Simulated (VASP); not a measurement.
# Ti3Sn (Cmcm) in VASP: single point with r2SCAN

Aim: the single point of Ti3Sn with r2SCAN.

Everything below comes from runs of VASP 6.6.1. Logs are shortened: lines on timing, memory, paths and dates and some standing lists are left out, and cuts for length are marked.

**1. The cell of the first run**

The structure is orthorhombic, space group Cmcm (No. 63). The conventional cell has a = 5.733 Å, b = 10.497 Å, c = 4.741 Å, α = 90.00°, β = 90.00°, γ = 90.00°. Ti (site symmetry m2m) has 4 Sn at 2.87 Å and 8 Ti at 2.96 to 2.99 Å within 3.8 Å. Ti (site symmetry m) has 8 Ti at 2.77 to 2.99 Å and 4 Sn at 2.93 to 3.05 Å within 3.6 Å. Within 3.8 Å of Sn (site symmetry m2m) lie 12 Ti at 2.87 to 3.05 Å.

**2. Single point, r2SCAN**

The input, POSCAR:

```
Ti3Sn
1.0
    2.8663782700     -5.2485497200      0.0000000000
    2.8663782700      5.2485497200      0.0000000000
    0.0000000000      0.0000000000      4.7414388800
Ti Sn
6 2
Direct
    0.1790675500      0.8209324500      0.7500000000
    0.8209324500      0.1790675500      0.2500000000
    0.1679894900      0.3144041700      0.7500000000
    0.3144041700      0.1679894900      0.2500000000
    0.8320105100      0.6855958300      0.2500000000
    0.6855958300      0.8320105100      0.7500000000
    0.6673000700      0.3326999300      0.7500000000
    0.3326999300      0.6673000700      0.2500000000
```

The input, INCAR.step1:

```
PREC     = Accurate       # precision mode
ENCUT    = 550            # plane-wave cutoff, eV
ISMEAR   = 0              # smearing method
SIGMA    = 0.1            # smearing width, eV
LREAL    = False          # projectors in reciprocal space
LASPH    = True           # aspherical terms in the spheres
NELM     = 120            # most SCF steps
NBANDS   = 60             # bands
GGA      = PE             # functional
ALGO     = Normal         # electronic algorithm
EDIFF    = 1E-5           # SCF threshold, eV
LWAVE    = True           # write WAVECAR
LCHARG   = False          # write CHGCAR
GGA_COMPAT= False
```

The input, INCAR.step2:

```
PREC     = Accurate       # precision mode
ENCUT    = 550            # plane-wave cutoff, eV
EDIFF    = 1E-6           # SCF threshold, eV
ISMEAR   = 0              # smearing method
SIGMA    = 0.1            # smearing width, eV
LREAL    = False          # projectors in reciprocal space
LASPH    = True           # aspherical terms in the spheres
NELM     = 120            # most SCF steps
ALGO     = Normal         # electronic algorithm
ISIF     = 2              # what is computed and relaxed
LWAVE    = False          # write WAVECAR
LCHARG   = False          # write CHGCAR
METAGGA  = R2SCAN         # meta-GGA
LMIXTAU  = True         
NBANDS   = 60             # bands
ISTART   = 1            
GGA_COMPAT= False
```

The input, KPOINTS:

```
regular mesh
0
Gamma
  4 4 4
```

Potentials or basis: VASP PAW PBE potentials, release 64 (Ti_sv, Sn_d).

Launch:

```bash
> cat potpaw_PBE.64/Ti_sv/POTCAR potpaw_PBE.64/Sn_d/POTCAR > POTCAR
> cp INCAR.step1 INCAR
> mpirun -np 1 vasp_std > vasp.out
> cp INCAR.step2 INCAR
> mpirun -np 1 vasp_std > vasp.out
```

OUTCAR:

```text
PREC = Accurate
   ENCUT = 550
   EDIFF = 1E-6
   ISMEAR = 0
   LREAL = False
   LASPH = True
   NELM = 120
   ISIF = 2
   METAGGA = R2SCAN
   ISTART = 1

 ion  position               nearest neighbor table
   1  0.179  0.821  0.750-   8 2.87   8 2.87   7 2.87   7 2.87
   2  0.821  0.179  0.250-   7 2.87   7 2.87   8 2.87   8 2.87
   3  0.168  0.314  0.750-   6 2.77   4 2.83   4 2.83   7 2.93   8 2.97   8 2.97   7 3.05
   4  0.314  0.168  0.250-   5 2.77   3 2.83   3 2.83   8 2.93   7 2.97   7 2.97   8 3.05
   5  0.832  0.686  0.250-   4 2.77   6 2.83   6 2.83   8 2.93   7 2.97   7 2.97   8 3.05
   6  0.686  0.832  0.750-   3 2.77   5 2.83   5 2.83   7 2.93   8 2.97   8 2.97   7 3.05
   7  0.667  0.333  0.750-   2 2.87   2 2.87   1 2.87   1 2.87   3 2.93   6 2.93   5 2.97   4 2.97
                             5 2.97   4 2.97   3 3.05   6 3.05
   8  0.333  0.667  0.250-   1 2.87   1 2.87   2 2.87   2 2.87   4 2.93   5 2.93   3 2.97   3 2.97
                             6 2.97   6 2.97   4 3.05   5 3.05

  LATTYP: Found a base centered orthorhombic cell.
 ALAT       =     5.7327565400
 B/A-ratio  =     1.8310736496
 C/A-ratio  =     0.8270783605

  Lattice vectors:

 A1 = (   2.8663782700,  -5.2485497200,   0.0000000000)
 A2 = (   2.8663782700,   5.2485497200,   0.0000000000)
 A3 = (   0.0000000000,   0.0000000000,   4.7414388800)

Analysis of symmetry for initial positions (statically):
=====================================================================
 Subroutine PRICEL returns:
 Original cell was already a primitive cell.

 Routine SETGRP: Setting up the symmetry group for a
 base centered orthorhombic supercell.

 Subroutine GETGRP returns: Found  8 space group operations
 (whereof  4 operations were pure point group operations)
 out of a pool of  8 trial point group operations.

The static configuration has the point symmetry C_2h.
 The point group associated with its full space group is D_2h.

Analysis of symmetry for dynamics (positions and initial velocities):
=====================================================================
 Subroutine PRICEL returns:
 Original cell was already a primitive cell.

 Routine SETGRP: Setting up the symmetry group for a
 base centered orthorhombic supercell.

 Subroutine GETGRP returns: Found  8 space group operations
 (whereof  4 operations were pure point group operations)
 out of a pool of  8 trial point group operations.

The dynamic configuration has the point symmetry C_2h.
 The point group associated with its full space group is D_2h.

 Subroutine INISYM returns: Found  8 space group operations
 (whereof  4 operations are pure point group operations),
 and found     1 'primitive' translations

----------------------------------------------------------------------------------------

                                     Primitive cell

  volume of cell :     142.6635

  direct lattice vectors                    reciprocal lattice vectors
     2.866378270 -5.248549720  0.000000000     0.174436154 -0.095264411  0.000000000
     2.866378270  5.248549720  0.000000000     0.174436154  0.095264411  0.000000000
     0.000000000  0.000000000  4.741438880     0.000000000  0.000000000  0.210906441

  length of vectors
     5.980250710  5.980250710  4.741438880     0.198754320  0.198754320  0.210906441

  position of ions in fractional coordinates (direct lattice)
     0.179067550  0.820932450  0.750000000
     0.820932450  0.179067550  0.250000000
     0.167989490  0.314404170  0.750000000
     0.314404170  0.167989490  0.250000000
     0.832010510  0.685595830  0.250000000
     0.685595830  0.832010510  0.750000000
     0.667300070  0.332699930  0.750000000
     0.332699930  0.667300070  0.250000000

  ion indices of the primitive-cell ions
   primitive index   ion index
                 1           1
                 2           2
                 3           3
                 4           4
                 5           5
                 6           6
                 7           7
                 8           8

----------------------------------------------------------------------------------------

 KPOINTS: regular mesh

Automatic generation of k-mesh.
 Grid dimensions read from file:
 generate k-points for:    4    4    4

 Generating k-lattice:

  Cartesian coordinates                     Fractional coordinates (reciprocal lattice)
     0.043609038 -0.023816103  0.000000000     0.250000000 -0.000000000  0.000000000
     0.043609038  0.023816103  0.000000000    -0.000000000  0.250000000  0.000000000
     0.000000000  0.000000000  0.052726610     0.000000000  0.000000000  0.250000000

  Length of vectors
     0.049688580  0.049688580  0.052726610

  Shift w.r.t. Gamma in fractional coordinates (k-lattice)
     0.000000000  0.000000000  0.000000000

 Subroutine IBZKPT returns following result:
 ===========================================

 Found     21 irreducible k-points:

 Following reciprocal coordinates:
            Coordinates               Weight
  0.000000  0.000000  0.000000      1.000000
  0.250000  0.000000  0.000000      4.000000
  0.500000  0.000000  0.000000      2.000000
  0.250000  0.250000  0.000000      2.000000
  0.500000  0.250000  0.000000      4.000000
 -0.250000  0.250000  0.000000      2.000000
[... 13 lines left out ...]
 -0.250000  0.250000  0.500000      2.000000
  0.500000  0.500000  0.500000      1.000000
   k-points           NKPTS =     21   k-points in BZ     NKDIM =     21   number of bands    NBANDS=     60
   number of dos      NEDOS =    301   number of ions     NIONS =      8
   total plane-waves  NPLWV =  82944
   dimension x,y,z NGX =    48 NGY =   48 NGZ =   36
   dimension x,y,z NGXF=    96 NGYF=   96 NGZF=   72
   ions per type =               6   2
   NGX,Y,Z   is equivalent  to a cutoff of  13.34, 13.34, 12.62 a.u.
   NGXF,Y,Z  is equivalent  to a cutoff of  26.69, 26.69, 25.24 a.u.
 SYSTEM =  unknown system
   PREC   = accura    normal or accurate (medium, high low for compatibility)
   ISTART =      1    job   : 0-new  1-cont  2-samecut
   ICHARG =      0    charge: 1-file 2-atom 10-const
   ISPIN  =      1    spin polarized calculation?
   LNONCOLLINEAR =      F non collinear calculations
   LSORBIT =      F    spin-orbit coupling
   LASPH  =      T    aspherical Exc in radial PAW
   ENCUT  =  550.0 eV  40.42 Ry    6.36 a.u.  11.44 11.44  9.07*2*pi/ulx,y,z
   NELM   =    120;   NELMIN=  2; NELMDL=  0     # of ELM steps
   EDIFF  = 0.1E-05   stopping-criterion for ELM
   LREAL  =      F    real-space projection
   EDIFFG = 0.1E-04   stopping-criterion for IOM
   NSW    =      0    number of steps for IOM
   IBRION =     -1    ionic relax: 0-MD 1-quasi-New 2-CG
   NFREE  =      0    steps in history (QN), initial steepest desc. (CG)
   ISIF   =      2    stress and relaxation
   ISYM   =      2    0-nonsym 1-usesym 2-fastsym
   POTIM  = 0.5000    time-step for ionic-motion
   TEBEG  =    0.0;   TEEND  =   0.0 temperature during run
   PSTRESS=    0.0 pullay stress
   NELECT =     100.0000    total number of electrons
   NUPDOWN=      -1.0000    fix difference up-down
   EMIN   =  10.00;   EMAX   =-10.00  energy-range for DOS
   EFERMI =   0.00;   METHOD = LEGACY
   ISMEAR =     0;   SIGMA  =   0.10  broadening in eV -4-tet -1-fermi 0-gaus
   EFERMI_NEDOS =   21; number of points for ismear=-14 and -15
   IALGO  =     38    algorithm
   IMIX   =      4    mixing-type and parameters
     AMIX     =   0.40;   BMIX     =  1.00
     AMIX_MAG =   1.60;   BMIX_MAG =  1.00
  volume/ion in A,a.u.               =      17.83       120.34
  Fermi-wavevector in a.u.,A,eV,Ry     =   1.454244  2.748122 28.773935  2.114825
  Thomas-Fermi vector in A             =   2.571417
   LORBIT       =      0    0 simple, 1 ext, 2 COOP (PROOUT), +10 PAW based schemes
   METAGGA = R2SCAN    functional components
   LHFCALC =     F    Hartree Fock is set to
   AEXX    =    0.0000 exact exchange contribution
   IVDW    =     0    specifies the selected vdW correction
   LEPSILON=     F    determine dielectric tensor
   LRPA    =     F    only Hartree local field effects (RPA)
 non-spin polarized calculation
 Gauss-broadening in eV      SIGMA  =   0.10
  energy-cutoff  :      550.00
  volume of cell :      142.66
 maximum number of plane-waves:      4196
 NGX is ok and might be reduce to    48
   NGX = 23   NGY = 23   NGZ = 19

 number of electron      99.9999969 magnetization

 Free energy of the ion-electron system (eV)
  ---------------------------------------------------
  ext. energy  EPLUGINS =         0.00000000
  ---------------------------------------------------
  free energy    TOTEN  =      -129.90436382 eV

  energy without entropy =     -129.88323293  energy(sigma->0) =     -129.89379837

 E-fermi :   9.4976     XC(G=0): -12.6332

 val. band max:        9.4609589820   @ k =   0.5000   0.0000   0.5000
 cond. band min:       9.5130728464   @ k =  -0.2500   0.2500   0.2500
 fundamental gap:      0.0521138644
 Fermi energy:         9.4976096084

 k-point     1 :       0.0000    0.0000    0.0000
  band No.  band energies     occupation
      1     -49.7040      2.00000
      2     -49.6806      2.00000
      3     -49.5842      2.00000
      4     -49.5513      2.00000
      5     -49.5460      2.00000
      6     -49.4933      2.00000
[... 52 lines left out ...]
     59      11.7432      0.00000
     60      11.7515      0.00000

 k-point     2 :       0.2500    0.0000    0.0000
  band No.  band energies     occupation
      1     -49.6995      2.00000
      2     -49.6815      2.00000
      3     -49.5822      2.00000
      4     -49.5579      2.00000
      5     -49.5388      2.00000
      6     -49.4995      2.00000
[... 52 lines left out ...]
     59      11.5839      0.00000
     60      11.6148      0.00000

 k-point     3 :       0.5000    0.0000    0.0000
  band No.  band energies     occupation
      1     -49.6939      2.00000
      2     -49.6835      2.00000
      3     -49.5768      2.00000
      4     -49.5681      2.00000
      5     -49.5281      2.00000
      6     -49.5094      2.00000
[... 1123 lines left out ...]
     59      11.4230      0.00000
     60      11.4232      0.00000

 k-point    21 :       0.5000    0.5000    0.5000
  band No.  band energies     occupation
      1     -49.6813      2.00000
      2     -49.6813      2.00000
      3     -49.5763      2.00000
      4     -49.5763      2.00000
      5     -49.5223      2.00000
      6     -49.5223      2.00000
[... 52 lines left out ...]
     59      11.0791      0.00000
     60      11.0791      0.00000

------------------------ aborting loop because EDIFF is reached ----------------------------------------

  FORCE on cell =-STRESS in cart. coord.  units (eV):
  Direction    XX          YY          ZZ          XY          YZ          ZX
  --------------------------------------------------------------------------------------
  -------------------------------------------------------------------------------------
  Total        0.2761265      0.1055797      0.0216138      0.0000000     -0.0000000      0.0000000
  in kB        3.1010282      1.1857091      0.2427335      0.0000000     -0.0000000      0.0000000
  external PRESSURE =       1.5098236 kB  Pullay stress =       0.0000000 kB

 VOLUME and BASIS-vectors are now :
 -----------------------------------------------------------------------------
  energy-cutoff  :      550.00
  volume of cell :      142.66
      direct lattice vectors                 reciprocal lattice vectors
     2.866378270 -5.248549720  0.000000000     0.174436154 -0.095264411  0.000000000
     2.866378270  5.248549720  0.000000000     0.174436154  0.095264411  0.000000000
     0.000000000  0.000000000  4.741438880     0.000000000  0.000000000  0.210906441

 POSITION                                       TOTAL-FORCE (eV/Angst)
 -----------------------------------------------------------------------------------
      2.86638      3.36886      3.55608         0.000000      0.009511     -0.000000
      2.86638     -3.36886      1.18536         0.000000     -0.009511     -0.000000
      1.38272      0.76846      3.55608         0.031128      0.019769     -0.000000
      1.38272     -0.76846      1.18536         0.031128     -0.019769      0.000000
      4.35003     -0.76846      1.18536        -0.031128     -0.019769      0.000000
      4.35003      0.76846      3.55608        -0.031128      0.019769     -0.000000
      2.86638     -1.75617      3.55608         0.000000      0.002321      0.000000
      2.86638      1.75617      1.18536         0.000000     -0.002321     -0.000000
 -----------------------------------------------------------------------------------
    total drift:                                0.000000     -0.000000     -0.000000

  FREE ENERGIE OF THE ION-ELECTRON SYSTEM (eV)
  ---------------------------------------------------
  free  energy   TOTEN  =      -129.9043638189 eV

  energy  without entropy=     -129.8832329302  energy(sigma->0) =     -129.89379837
```

It took 16 min on 1 thread of Oxide Virtual Turin-like, shared host; peak memory 0.36 GiB.

Results:

| Property | Result |
| --- | --- |
| Free energy | -129.9044 eV |
| Pressure | 0.2 GPa |
| Largest force | 0.037 eV/Å |
| Band gap on the k mesh | zero (bands 50 and 51 overlap by 0.29 eV) |

Forces in eV/Å, atoms in the order of the input:
```
Ti   0.000  0.010  0.000
Ti   0.000 -0.010  0.000
Ti   0.031  0.020  0.000
Ti   0.031 -0.020  0.000
Ti  -0.031 -0.020  0.000
Ti  -0.031  0.020  0.000
Sn   0.000  0.002  0.000
Sn   0.000 -0.002  0.000
```

Caveat: the PAW data sets were made with another functional, which shifts forces and pressure a little; spin-orbit coupling is left out, which moves the levels of the heavy elements.

The gap in the log of VASP goes by the Fermi energy; the results here count the filled bands.